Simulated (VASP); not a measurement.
# HfTeSe (P3m1) in VASP: further runs

Runs on HfTeSe. Level: PBEsol+D3(BJ). Tasks: single point.

Everything below comes from runs of VASP 6.6.1. Logs are shortened: lines on timing, memory, paths and dates and some standing lists are left out, and cuts for length are marked.

## 1. The cell of the first run

It takes space group P3m1 (No. 156, trigonal). Conventional cell: a = 3.849 Å, b = 3.849 Å, c = 6.709 Å, α = 90.00°, β = 90.00°, γ = 120.00°. Hf (site symmetry 3m) has 3 Se at 2.65 Å and 3 Te at 2.86 Å within 3.5 Å. Te (site symmetry 3m) has 3 Hf at 2.86 Å within 3.8 Å. Within 3.5 Å of Se (site symmetry 3m) lie 3 Hf at 2.65 Å.

## 2. Single point, PBEsol+D3(BJ)

Contents of INCAR:

```
PREC     = Accurate       # precision mode
ENCUT    = 500            # plane-wave cutoff, eV
EDIFF    = 1E-6           # SCF threshold, eV
ISMEAR   = -1             # smearing method
SIGMA    = 0.05           # smearing width, eV
LREAL    = F              # projectors in reciprocal space
LASPH    = T              # aspherical terms in the spheres
NELM     = 120            # most SCF steps
ALGO     = Normal         # electronic algorithm
ISIF     = 2              # what is computed and relaxed
LWAVE    = F              # write WAVECAR
LCHARG   = F              # write CHGCAR
GGA      = PS             # functional
IVDW     = 12             # dispersion correction
NBANDS   = 18             # bands
GGA_COMPAT= F
```

Contents of KPOINTS:

```
regular mesh
0
Gamma
  5 5 3
```

Contents of POSCAR:

```
HfTeSe
1.0
    3.8491739530      0.0000000000      0.0000000000
   -1.9245919317      3.3334811103      0.0000000000
    0.0000000000      0.0000000000      6.7088630073
Hf Te Se
1 1 1
Direct
    0.0000000000      0.0000000000      0.9817700000
    0.6666666667      0.3333333333      0.2507200000
    0.3333333333      0.6666666667      0.7675200000
```

Potentials or basis: VASP PAW PBE potentials, release 64 (Hf_pv, Te, Se).

Started as:

```bash
$ cat potpaw_PBE.64/Hf_pv/POTCAR potpaw_PBE.64/Te/POTCAR potpaw_PBE.64/Se/POTCAR > POTCAR
$ mpirun -np 1 vasp_std > vasp.out
```

OUTCAR:

```text
PREC = Accurate
   ENCUT = 500
   EDIFF = 1E-6
   ISMEAR = -1
   LREAL = F
   LASPH = T
   NELM = 120
   ISIF = 2
   GGA = PS
   IVDW = 12
 IVDW          = 12

 ion  position               nearest neighbor table
   1  0.000  0.000  0.982-   3 2.65   3 2.65   3 2.65   2 2.86   2 2.86   2 2.86
   2  0.667  0.333  0.251-   1 2.86   1 2.86   1 2.86
   3  0.333  0.667  0.768-   1 2.65   1 2.65   1 2.65

  LATTYP: Found a hexagonal cell.
 ALAT       =     3.8491739530
 C/A-ratio  =     1.7429357803

  Lattice vectors:

 A1 = (   3.8491739530,   0.0000000000,   0.0000000000)
 A2 = (  -1.9245919317,   3.3334811103,   0.0000000000)
 A3 = (   0.0000000000,   0.0000000000,   6.7088630073)

Analysis of symmetry for initial positions (statically):
=====================================================================
 Subroutine PRICEL returns:
 Original cell was already a primitive cell.

 Routine SETGRP: Setting up the symmetry group for a
 hexagonal supercell.

 Subroutine GETGRP returns: Found  6 space group operations
 (whereof  6 operations were pure point group operations)
 out of a pool of 24 trial point group operations.

The static configuration has the point symmetry C_3v.

Analysis of symmetry for dynamics (positions and initial velocities):
=====================================================================
 Subroutine PRICEL returns:
 Original cell was already a primitive cell.

 Routine SETGRP: Setting up the symmetry group for a
 hexagonal supercell.

 Subroutine GETGRP returns: Found  6 space group operations
 (whereof  6 operations were pure point group operations)
 out of a pool of 24 trial point group operations.

The dynamic configuration has the point symmetry C_3v.

 Subroutine INISYM returns: Found  6 space group operations
 (whereof  6 operations are pure point group operations),
 and found     1 'primitive' translations

----------------------------------------------------------------------------------------

                                     Primitive cell

  volume of cell :      86.0824

  direct lattice vectors                    reciprocal lattice vectors
     3.849173953  0.000000000  0.000000000     0.259796001  0.149993737  0.000000000
    -1.924591932  3.333481110  0.000000000     0.000000000  0.299986701  0.000000000
     0.000000000  0.000000000  6.708863007     0.000000000  0.000000000  0.149056554

  length of vectors
     3.849173953  3.849175290  6.708863007     0.299986805  0.299986701  0.149056554

  position of ions in fractional coordinates (direct lattice)
     0.000000000  0.000000000  0.981770000
     0.666666667  0.333333333  0.250720000
     0.333333333  0.666666667  0.767520000

  ion indices of the primitive-cell ions
   primitive index   ion index
                 1           1
                 2           2
                 3           3

----------------------------------------------------------------------------------------

 KPOINTS: regular mesh

Automatic generation of k-mesh.
 Grid dimensions read from file:
 generate k-points for:    5    5    3

 Generating k-lattice:

  Cartesian coordinates                     Fractional coordinates (reciprocal lattice)
     0.051959200  0.029998747  0.000000000     0.200000000  0.000000000  0.000000000
     0.000000000  0.059997340  0.000000000     0.000000000  0.200000000  0.000000000
     0.000000000  0.000000000  0.049685518     0.000000000  0.000000000  0.333333333

  Length of vectors
     0.059997361  0.059997340  0.049685518

  Shift w.r.t. Gamma in fractional coordinates (k-lattice)
     0.000000000  0.000000000  0.000000000

 Subroutine IBZKPT returns following result:
 ===========================================

 Found     12 irreducible k-points:

 Following reciprocal coordinates:
            Coordinates               Weight
  0.000000  0.000000  0.000000      1.000000
  0.200000 -0.000000  0.000000      6.000000
  0.400000 -0.000000  0.000000      6.000000
  0.200000  0.200000  0.000000      6.000000
  0.400000  0.200000  0.000000      6.000000
  0.000000  0.000000  0.333333      2.000000
  0.200000 -0.000000  0.333333      6.000000
  0.000000  0.200000  0.333333      6.000000
  0.400000 -0.000000  0.333333      6.000000
  0.000000  0.400000  0.333333      6.000000
  0.200000  0.200000  0.333333     12.000000
  0.400000  0.200000  0.333333     12.000000
   k-points           NKPTS =     12   k-points in BZ     NKDIM =     12   number of bands    NBANDS=     18
   number of dos      NEDOS =    301   number of ions     NIONS =      3
   total plane-waves  NPLWV =  39200
   dimension x,y,z NGX =    28 NGY =   28 NGZ =   50
   dimension x,y,z NGXF=    56 NGYF=   56 NGZF=  100
   ions per type =               1   1   1
   NGX,Y,Z   is equivalent  to a cutoff of  12.09, 12.09, 12.39 a.u.
   NGXF,Y,Z  is equivalent  to a cutoff of  24.19, 24.19, 24.78 a.u.
 SYSTEM =  unknown system
   PREC   = accura    normal or accurate (medium, high low for compatibility)
   ISTART =      0    job   : 0-new  1-cont  2-samecut
   ICHARG =      2    charge: 1-file 2-atom 10-const
   ISPIN  =      1    spin polarized calculation?
   LNONCOLLINEAR =      F non collinear calculations
   LSORBIT =      F    spin-orbit coupling
   LASPH  =      T    aspherical Exc in radial PAW
   ENCUT  =  500.0 eV  36.75 Ry    6.06 a.u.   7.02  7.02 12.23*2*pi/ulx,y,z
   NELM   =    120;   NELMIN=  2; NELMDL= -5     # of ELM steps
   EDIFF  = 0.1E-05   stopping-criterion for ELM
   LREAL  =      F    real-space projection
   EDIFFG = 0.1E-04   stopping-criterion for IOM
   NSW    =      0    number of steps for IOM
   IBRION =     -1    ionic relax: 0-MD 1-quasi-New 2-CG
   NFREE  =      0    steps in history (QN), initial steepest desc. (CG)
   ISIF   =      2    stress and relaxation
   ISYM   =      2    0-nonsym 1-usesym 2-fastsym
   POTIM  = 0.5000    time-step for ionic-motion
   TEBEG  =    0.0;   TEEND  =   0.0 temperature during run
   PSTRESS=    0.0 pullay stress
   NELECT =      22.0000    total number of electrons
   NUPDOWN=      -1.0000    fix difference up-down
   EMIN   =  10.00;   EMAX   =-10.00  energy-range for DOS
   EFERMI =   0.00;   METHOD = LEGACY
   ISMEAR =    -1;   SIGMA  =   0.05  broadening in eV -4-tet -1-fermi 0-gaus
   EFERMI_NEDOS =   21; number of points for ismear=-14 and -15
   IALGO  =     38    algorithm
   IMIX   =      4    mixing-type and parameters
     AMIX     =   0.40;   BMIX     =  1.00
     AMIX_MAG =   1.60;   BMIX_MAG =  1.00
  volume/ion in A,a.u.               =      28.69       193.64
  Fermi-wavevector in a.u.,A,eV,Ry     =   1.038909  1.963254 14.685206  1.079332
  Thomas-Fermi vector in A             =   2.173415
   LORBIT       =      0    0 simple, 1 ext, 2 COOP (PROOUT), +10 PAW based schemes
   GGA     = PS    functional components
   LHFCALC =     F    Hartree Fock is set to
   AEXX    =    0.0000 exact exchange contribution
   IVDW    =    12    specifies the selected vdW correction
   LEPSILON=     F    determine dielectric tensor
   LRPA    =     F    only Hartree local field effects (RPA)
 non-spin polarized calculation
  energy-cutoff  :      500.00
  volume of cell :       86.08
 maximum number of plane-waves:      2192
   NGX = 13   NGY = 13   NGZ = 25

 number of electron      22.0000000 magnetization

 Free energy of the ion-electron system (eV)
  ---------------------------------------------------
  ext. energy  EPLUGINS =         0.00000000
  ---------------------------------------------------
  free energy    TOTEN  =       -20.99050510 eV

  energy without entropy =      -20.97594065  energy(sigma->0) =      -20.98322288

 E-fermi :   4.2385     XC(G=0):  -9.4581

 val. band max:        4.2281440906   @ k =   0.4000  -0.0000   0.3333
 cond. band min:       4.2726995699   @ k =   0.0000   0.0000   0.3333
 fundamental gap:      0.0445554793
 Fermi energy:         4.2385269455

 k-point     1 :       0.0000    0.0000    0.0000
  band No.  band energies     occupation
      1     -27.3720      2.00000
      2     -27.3373      2.00000
      3     -27.3373      2.00000
      4      -9.4802      2.00000
      5      -7.2330      2.00000
      6      -1.1280      2.00000
[... 10 lines left out ...]
     17       8.5302      0.00000
     18       9.1949      0.00000

 k-point     2 :       0.2000   -0.0000    0.0000
  band No.  band energies     occupation
      1     -27.3742      2.00000
      2     -27.3635      2.00000
      3     -27.3455      2.00000
      4      -9.2074      2.00000
      5      -7.0501      2.00000
      6      -0.6332      2.00000
[... 10 lines left out ...]
     17       9.5414      0.00000
     18      10.5145      0.00000

 k-point     3 :       0.4000   -0.0000    0.0000
  band No.  band energies     occupation
      1     -27.4315      2.00000
      2     -27.3586      2.00000
      3     -27.3515      2.00000
      4      -8.7818      2.00000
      5      -6.5596      2.00000
      6      -0.9568      2.00000
[... 10 lines left out ...]
     17       9.4461      0.00000
     18      10.0039      0.00000

 k-point     4 :       0.2000    0.2000    0.0000
  band No.  band energies     occupation
      1     -27.4110      2.00000
      2     -27.3661      2.00000
      3     -27.3536      2.00000
      4      -8.8599      2.00000
      5      -6.6875      2.00000
      6      -0.2303      2.00000
[... 10 lines left out ...]
     17       9.9687      0.00000
     18      10.6988      0.00000

 k-point     5 :       0.4000    0.2000    0.0000
  band No.  band energies     occupation
      1     -27.4286      2.00000
      2     -27.3834      2.00000
      3     -27.3478      2.00000
      4      -8.6610      2.00000
      5      -6.3371      2.00000
      6      -0.9066      2.00000
[... 10 lines left out ...]
     17       9.4620      0.00000
     18      11.0785      0.00000

 k-point     6 :       0.0000    0.0000    0.3333
  band No.  band energies     occupation
      1     -27.3720      2.00000
      2     -27.3374      2.00000
      3     -27.3373      2.00000
      4      -9.4298      2.00000
      5      -7.3650      2.00000
      6      -0.5097      2.00000
[... 10 lines left out ...]
     17       8.7617      0.00000
     18       9.9548      0.00000

 k-point     7 :       0.2000   -0.0000    0.3333
  band No.  band energies     occupation
      1     -27.3742      2.00000
      2     -27.3636      2.00000
      3     -27.3455      2.00000
      4      -9.1749      2.00000
      5      -7.1285      2.00000
      6      -0.2995      2.00000
[... 10 lines left out ...]
     17       9.5817      0.00000
     18      10.3041      0.00000

 k-point     8 :       0.0000    0.2000    0.3333
  band No.  band energies     occupation
      1     -27.3742      2.00000
      2     -27.3636      2.00000
      3     -27.3455      2.00000
      4      -9.1720      2.00000
      5      -7.1377      2.00000
      6      -0.1680      2.00000
[... 10 lines left out ...]
     17       9.9743      0.00000
     18      10.6089      0.00000

 k-point     9 :       0.4000   -0.0000    0.3333
  band No.  band energies     occupation
      1     -27.4315      2.00000
      2     -27.3586      2.00000
      3     -27.3515      2.00000
      4      -8.7824      2.00000
      5      -6.5461      2.00000
      6      -1.0849      2.00000
[... 10 lines left out ...]
     17       8.7410      0.00000
     18       8.9715      0.00000

 k-point    10 :       0.0000    0.4000    0.3333
  band No.  band energies     occupation
      1     -27.4315      2.00000
      2     -27.3586      2.00000
      3     -27.3515      2.00000
      4      -8.7762      2.00000
      5      -6.5691      2.00000
      6      -0.9751      2.00000
[... 10 lines left out ...]
     17       9.3339      0.00000
     18       9.7469      0.00000

 k-point    11 :       0.2000    0.2000    0.3333
  band No.  band energies     occupation
      1     -27.4110      2.00000
      2     -27.3661      2.00000
      3     -27.3536      2.00000
      4      -8.8494      2.00000
      5      -6.7083      2.00000
      6      -0.3838      2.00000
[... 10 lines left out ...]
     17      10.1021      0.00000
     18      10.8933      0.00000

 k-point    12 :       0.4000    0.2000    0.3333
  band No.  band energies     occupation
      1     -27.4286      2.00000
      2     -27.3834      2.00000
      3     -27.3478      2.00000
      4      -8.6617      2.00000
      5      -6.3319      2.00000
      6      -0.9124      2.00000
[... 10 lines left out ...]
     17       9.8935      0.00000
     18      10.3919      0.00000

------------------------ aborting loop because EDIFF is reached ----------------------------------------

 Edisp (eV)   -1.12648

 E8    (eV) :    -0.7808

  FORCE on cell =-STRESS in cart. coord.  units (eV):
  Direction    XX          YY          ZZ          XY          YZ          ZX
  --------------------------------------------------------------------------------------
  -------------------------------------------------------------------------------------
  Total      -1.68864    -1.68864    -0.42214     0.00000     0.00000     0.00000
  in kB     -31.42913   -31.42911    -7.85699     0.00005     0.00000     0.00000
  external pressure =      -23.57 kB  Pullay stress =        0.00 kB

 VOLUME and BASIS-vectors are now :
 -----------------------------------------------------------------------------
  energy-cutoff  :      500.00
  volume of cell :       86.08
      direct lattice vectors                 reciprocal lattice vectors
     3.849173953  0.000000000  0.000000000     0.259796001  0.149993737  0.000000000
    -1.924591932  3.333481110  0.000000000     0.000000000  0.299986701  0.000000000
     0.000000000  0.000000000  6.708863007     0.000000000  0.000000000  0.149056554

 POSITION                                       TOTAL-FORCE (eV/Angst)
 -----------------------------------------------------------------------------------
      0.00000      0.00000      6.58656         0.000000      0.000000     -0.195178
      1.92459      1.11116      1.68205        -0.000000     -0.000000      0.450456
     -0.00000      2.22232      5.14919         0.000000      0.000000     -0.255278
 -----------------------------------------------------------------------------------
    total drift:                               -0.000015      0.000004      0.000328

  FREE ENERGIE OF THE ION-ELECTRON SYSTEM (eV)
  ---------------------------------------------------
  free  energy   TOTEN  =       -22.1169805272 eV

  energy  without entropy=      -22.1024160830  energy(sigma->0) =      -22.10969831
```

It took 21 s on 1 thread of Intel Xeon 6975P-C, shared host; peak memory 0.2 GiB.

Results:

```yaml
Free_energy: -22.1170 eV
Pressure: -2.4 GPa
Largest_force: 0.450 eV/Å
Band_gap_on_the_k_mesh: zero (band 11 reaches 4.35 eV, above the bottom of band 12 at 4.23 eV)
Dispersion_energy_per_atom: -0.375 eV
```

Forces in eV/Å, atoms in the order of the input:
```
Hf   0.000  0.000 -0.195
Te   0.000  0.000  0.450
Se   0.000  0.000 -0.255
```

Levels at points of the mesh, in eV from the Fermi level:
| k point | band 9 | band 10 | band 11 | band 12 | band 13 | band 14 |
| --- | --- | --- | --- | --- | --- | --- |
| (0.00, 0.00, 0.00) | -0.73 | 0.11 | 0.11 | 0.81 | 0.81 | 1.14 |

Caveat: the k points lie up to 0.38 Å⁻¹ apart; three body term missing; the PAW data sets were made with another functional, which shifts forces and pressure a little; spin-orbit coupling is left out, which moves the levels of the heavy elements.

## 3. Single point, PBEsol+D3(BJ)

This run uses another cell than the first one, of 29.48 Å³/atom, 1.027 times its volume.

Contents of INCAR:

```
SYSTEM = HfTeSe
ALGO = Normal ; EDIFF = 1E-6
ENCUT = 500 ; GGA = PS
GGA_COMPAT = .False. ; ISIF = 2
ISMEAR = -1 ; IVDW = 12
LASPH = .True. ; LCHARG = .True.
LELF = .True. ; LREAL = .False.
LVHAR = .True. ; LWAVE = .False.
NBANDS = 18 ; NELM = 120
PREC = Accurate ; SIGMA = 0.05
```

Contents of KPOINTS:

```
k-points
0
Gamma
  5 5 3
  0 0 0
```

Contents of POSCAR:

```
HfTeSe
1.0
    3.8840100000      0.0000000000      0.0000000000
   -1.9420100000      3.3636500000      0.0000000000
    0.0000000000      0.0000000000      6.7695800000
Hf Te Se
1 1 1
Direct
    0.0000000000      0.0000000000      0.9817700000
    0.6666666667      0.3333333333      0.2507200000
    0.3333333333      0.6666666667      0.7675200000
```

Potentials or basis: VASP PAW PBE potentials, release 64 (Hf_pv, Te, Se).

Started as:

```bash
$ cat potpaw_PBE.64/Hf_pv/POTCAR potpaw_PBE.64/Te/POTCAR potpaw_PBE.64/Se/POTCAR > POTCAR
$ mpirun -np 1 vasp_std > vasp.out
```

It took 26 s on 1 thread of Intel Xeon 6975P-C, shared host; peak memory 0.2 GiB.

It converged, with:

- Free energy: -22.0702 eV
- Pressure: -4.0 GPa
- Largest force: 0.145 eV/Å
- Band gap on the k mesh: zero (band 11 reaches 4.08 eV, above the bottom of band 12 at 4.02 eV)
- Dispersion energy per atom: -0.365 eV

Forces in eV/Å, atoms in the order of the input:
```
Hf   0.000  0.000 -0.145
Te   0.000  0.000  0.109
Se   0.000  0.000  0.036
```

Stress tensor (GPa, compression positive):
```
-4.67  0.00  0.00
 0.00 -4.67  0.00
 0.00  0.00 -2.62
```

Levels at points of the mesh, in eV from the Fermi level:
| k point | band 7 | band 8 | band 9 | band 10 | band 11 | band 12 | band 13 | band 14 | band 15 | band 16 |
| --- | --- | --- | --- | --- | --- | --- | --- | --- | --- | --- |
| (0.00, 0.00, 0.00) | -3.02 | -3.02 | -0.73 | 0.08 | 0.08 | 0.80 | 0.80 | 1.13 | 3.19 | 4.16 |

Caveat: the k points lie up to 0.37 Å⁻¹ apart; three body term missing; the PAW data sets were made with another functional, which shifts forces and pressure a little; spin-orbit coupling is left out, which moves the levels of the heavy elements.

## 4. Single point, PBEsol+D3(BJ)

This run uses another cell than the first one, of 30.27 Å³/atom, 1.055 times its volume.

Contents of INCAR:

```
ALGO = Normal
EDIFF = 1E-6
ENCUT = 500
GGA = PS
GGA_COMPAT = False
ISIF = 2
ISMEAR = -1
IVDW = 12
LASPH = True
LCHARG = False
LREAL = False
LWAVE = False
NBANDS = 18
NELM = 120
PREC = Accurate
SIGMA = 0.05
```

Contents of KPOINTS:

```
k-points
0
Gamma
  5 5 3
```

Contents of POSCAR:

```
HfTeSe
1.0
    3.9182321158      0.0000000000      0.0000000000
   -1.9591211019      3.3932872099      0.0000000000
    0.0000000000      0.0000000000      6.8292269500
Hf Te Se
1 1 1
Direct
    0.0000000000      0.0000000000      0.9817700000
    0.6666666667      0.3333333333      0.2507200000
    0.3333333333      0.6666666667      0.7675200000
```

Started as:

```bash
$ cat potpaw_PBE.64/Hf_pv/POTCAR potpaw_PBE.64/Te/POTCAR potpaw_PBE.64/Se/POTCAR > POTCAR
$ mpirun -np 1 vasp_std > vasp.out
```

Run time: 27 s. Hardware: 1 thread of Intel Xeon 6975P-C, shared host; peak memory 0.22 GiB.

It converged, with:

```yaml
Free_energy: -22.0010 eV
Pressure: -5.4 GPa
Largest_force: 0.298 eV/Å
Band_gap_on_the_k_mesh: zero (band 11 reaches 3.83 eV, above the bottom of band 12 at 3.81 eV)
Dispersion_energy_per_atom: -0.356 eV
```

Forces on the atoms (eV/Å):
```
Hf   0.000  0.000 -0.096
Te   0.000  0.000 -0.203
Se   0.000  0.000  0.298
```

Stress tensor (GPa, compression positive):
```
-6.00  0.00  0.00
 0.00 -6.00  0.00
 0.00  0.00 -4.21
```

Levels at points of the mesh, in eV from the Fermi level:
```tsv
k point	band 8	band 9	band 10	band 11	band 12	band 13	band 14	band 15
(0.00, 0.00, 0.00)	-2.96	-0.73	0.05	0.05	0.79	0.79	1.11	3.07
```

Caveat: the k points lie up to 0.37 Å⁻¹ apart; three body term missing; the PAW data sets were made with another functional, which shifts forces and pressure a little; spin-orbit coupling is left out, which moves the levels of the heavy elements.

(Part 1 of 2 ends here.)
